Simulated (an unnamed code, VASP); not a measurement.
# AlAs: VASP beside the unnamed code, part 2 of 2

Wanted: the spread between two codes on one cell, functional and k mesh. The cell is taken from a series of VASP runs on this material, whose earlier steps may have relaxed, scaled or displaced it; both programs get it as it stands.

VASP 6.6.1 and the unnamed code.

So far. Step 4 (Differences): The walks stopped with -0.01 GPa left in the unnamed code and 0.01 GPa in VASP; each walk ends within a tolerance, so the volume difference is uncertain by about these residues over the bulk modulus, most in soft cells.

## 5. The unnamed code: zone-centre phonons, LDA

Level of this step: the unnamed code beside VASP: Kohn-Sham DFT, plane waves, LDA (unnamed code).

Second derivatives magnify differences that forces hide, and they need a tight electronic threshold. The cell compared in this pair holds 44.79 Å³, against 47.10 Å³ for the pair before.

The cell is taken from a series of VASP runs on this material, whose earlier steps may have relaxed, scaled or displaced it; both programs get it as it stands.

File input.yaml:

```yaml
crystal:
  lattice:
    - [0.0, 2.8188019897, 2.8188019897]
    - [2.8188019897, 0.0, 2.8188019897]
    - [2.8188019897, 2.8188019897, 0.0]
  atoms:
    - { symbol: As, position: [0.75, 0.75, 0.75] }
    - { symbol: Al, position: [0.0, 0.0, 0.0] }
hamiltonian:
  xc: lda
  pseudopotentials: { kind: paw }
kpoints:
  mp_grid: { grid: [10, 10, 10] }
scf:
  occupations: { method: gaussian, width: 0.03 }
phonons:
  method: dfpt
  qpoints: [[0, 0, 0]]
```

The run is started by

```
> dft run input.yaml --threads 4 --pin off --max-ram 9216MiB --backend cpu --events-out ev --progress --plain --runs-dir out
```

Numbers of over 12 decimals in the logs are rounded to 6 here.

The log of the run:

```text
zone centre: on kpoints.mp_grid the ground state, and the responses unless they are solved on pairs of k-points, stand on 102 of the mesh's 1000 k-points, reduced under 8 symmetry operations, with k and −k counted as one. Each operation leaves every solved displacement unchanged or reverses it
[...]
Crystal: 2 atoms, lattice volume = 44.794 Å³
[...]
ASR residual per site (eV/Å²): 2.34e-4 2.06e-5
  Γ frequencies (cm⁻¹): 0.00 0.00 0.00 356.54 356.54 356.54
  non-analytic LO–TO correction: not included (Born effective charges unavailable; polar crystals: no LO–TO splitting at Γ)
--- Phonons (arbitrary-q DFPT): 1 explicit q-point ---
  q = [0, 0, 0] (of the zone-centre solve; hermiticity 5.49e-7, symmetrization 2.61e-13): -0.00 0.00 0.00 356.54 356.54 356.54
  sum rule: each row above includes the acoustic sum rule's correction from the zone centre's row sums; it moved no ω² by more than (0.92 cm⁻¹)²
[key lines of the parts left out:]
SCF converged after 8 iterations
Free energy (F): -5287.491295 eV
Fermi energy:    6.920977 eV
```

Wall time 5.4 s (4 threads of Arm Neoverse V1, shared host); peak memory 0.5 GiB.

## 6. VASP: zone-centre phonons, LDA

The same cell, functional (in two slightly different forms), mesh and smearing now go to VASP, with its own data sets and cutoff.

File INCAR:

```
SYSTEM = AlAs
PREC = Accurate
ENCUT = 450
EDIFF = 1E-08
NELM = 100
ISMEAR = 0
SIGMA = 0.03
LREAL = .FALSE.
ALGO = Normal
GGA = CA
NBANDS = 10
LORBIT = 11
LWAVE = .FALSE.
LCHARG = .FALSE.
KPAR = 8
IBRION = 6
NFREE = 2
POTIM = 0.015
NSW = 1
ISIF = 2
```

File POSCAR:

```
AlAs
1.0
    0.0000000000      2.8188019897      2.8188019897
    2.8188019897      0.0000000000      2.8188019897
    2.8188019897      2.8188019897      0.0000000000
As Al
1 1
Direct
    0.7500000000      0.7500000000      0.7500000000
    0.0000000000      0.0000000000      0.0000000000
```

File KPOINTS:

```
Automatic mesh
0
Gamma
10 10 10
0 0 0
```

PAW data sets: As and Al (LDA family, release 64).

The run is started by

```
> mpirun -np 8 vasp_std
```

The log of the run:

```text
[banner, memory and clock lines left out]
running    8 mpi-ranks, on    1 nodes
[...]
[... a notice as in an earlier step ...]

 LDA part: xc-table for (Slater(with rela. corr.)+CA(PZ))
 , standard interpolation
 POSCAR, INCAR and KPOINTS ok, starting setup
[...]
entering main loop
       N       E                     dE             d eps       ncg     rms          rms(c)
DAV:   1     0.108436817935E+02    0.10844E+02   -0.28427E+03   964   0.530E+02
DAV:   2    -0.100308625911E+02   -0.20875E+02   -0.20063E+02  1194   0.878E+01
DAV:   3    -0.108302326997E+02   -0.79937E+00   -0.79862E+00  1202   0.176E+01
DAV:   4    -0.108352997596E+02   -0.50671E-02   -0.50667E-02  1118   0.165E+00
[...]
DAV:  11    -0.105156875605E+02   -0.12296E-05   -0.25283E-06  1134   0.946E-03    0.620E-03
DAV:  12    -0.105156872161E+02    0.34449E-06   -0.15298E-06  1022   0.503E-03    0.129E-03
DAV:  13    -0.105156872194E+02   -0.33780E-08   -0.41376E-08  1098   0.136E-03
   1 F= -.10515687E+02 E0= -.10515687E+02  d E =-.522969E-15
[... from here on, the cycles between the ionic steps are left out ...]
   2 F= -.10514631E+02 E0= -.10514631E+02  d E =-.205746E-23
   3 F= -.10514631E+02 E0= -.10514631E+02  d E =-.393544E-23
   4 F= -.10514630E+02 E0= -.10514630E+02  d E =-.409175E-23
   5 F= -.10514630E+02 E0= -.10514630E+02  d E =-.210922E-23
 Finite differences progress:
  Degree of freedom:   2/  2
  Displacement:        2/  2
  Total:               4/  4
```

From OUTCAR (step 6):

```text
  Total       -0.0004734      0.0023335      0.0023335      0.0000000      0.1214469      0.0000000
  in kB       -0.0169305      0.0834639      0.0834639      0.0000000      4.3438332      0.0000000
  external PRESSURE =       0.0499991 kB  Pullay stress =       0.0000000 kB

 POSITION                                       TOTAL-FORCE (eV/Angst)
 -----------------------------------------------------------------------------------
      4.22820      4.22820      4.22820        -0.140894     -0.000000     -0.000000
     -0.01500      0.00000      0.00000         0.140894      0.000000      0.000000
 -----------------------------------------------------------------------------------
    total drift:                                0.000036     -0.000000     -0.000000

  FREE ENERGIE OF THE ION-ELECTRON SYSTEM (eV)
  ---------------------------------------------------
  free  energy   TOTEN  =       -10.5146300703 eV

  energy  without entropy=      -10.5146300703  energy(sigma->0) =      -10.51463007

[... 1 part as in an earlier step ...]

[... 2 further parts left out ...]
[key lines of the parts left out:]
E-fermi :   4.1270
```

The last energy, forces, stress and levels in OUTCAR belong to the last displaced cell, not to the cell of POSCAR.

## 7. Side by side

What differs besides the data sets and the points named for the pairs above, as far as they apply: the two LDA forms differ slightly; VASP's log shows a relativistic correction to its local exchange, the unnamed code's none; VASP uses finite displacements, the unnamed code perturbation theory. Total energies have different zeros and are not compared.

Compared:

| quantity | unnamed code | VASP | difference |
| --- | --- | --- | --- |
| optical mode 1 to 3 (cm⁻¹) | 356.5 | 358.9 | -0.65 % |

Modes are paired by rising frequency and degeneracy, not by their patterns, so a pair may still set unlike modes beside each other.

## 8. Further runs

Further runs change the set-up of one program: the unnamed code's method, potentials or start, or VASP's data sets, cutoff or form of LDA. The table gives the unnamed code less VASP for each quantity, since a change that brings one quantity closer may part another.

| run | optical mode 1 to 3 (%) |
| --- | --- |
| as above | -0.65 |
| unnamed code's all-electron LAPW method | -0.63 |

The further unnamed-code run took 33 s on 4 threads of Arm Neoverse V1, shared host.

## 9. Outcome

```yaml
difference_in_volume_relaxation_of_cell_and_atoms_pbe: -0.19 %
r_m_s_difference_of_the_optical_zone_centre_modes_each_program_s_sorted_by_frequency_zone_centre_phonons_lda: 2.3 cm⁻¹
difference_in_optical_mode_1_to_3_zone_centre_phonons_lda: -0.6 %
```

What this shows: The difference in volume is -0.19 % (relaxation of cell and atoms, PBE), within the 1.2 % picked in this series as the mark of a large difference, as far as the stopping tolerances let one tell. Among the rows given in per cent, the largest difference of the zone-centre phonons, LDA pair is in optical mode 1 to 3, -0.6 %. For zone-centre phonons, LDA, no further run moves any of the tabulated differences by more than a quarter of its size. Such differences can come from data sets, numerical settings and the points named under the comparisons, not from the functional's error against experiment.

[Lines on the potential files, build, host, timing and source positions are cut from VASP's logs without a mark.]

[Logs are printed without paths, hosts, clocks, repeated set-up lines and the standing remarks that a program may print on its own settings, such as how far it seeks lower states.]

[Hosts, paths, dates, database ids (printed as entryN), source tags and the programs' standing remarks are cut or masked in the printed files.]
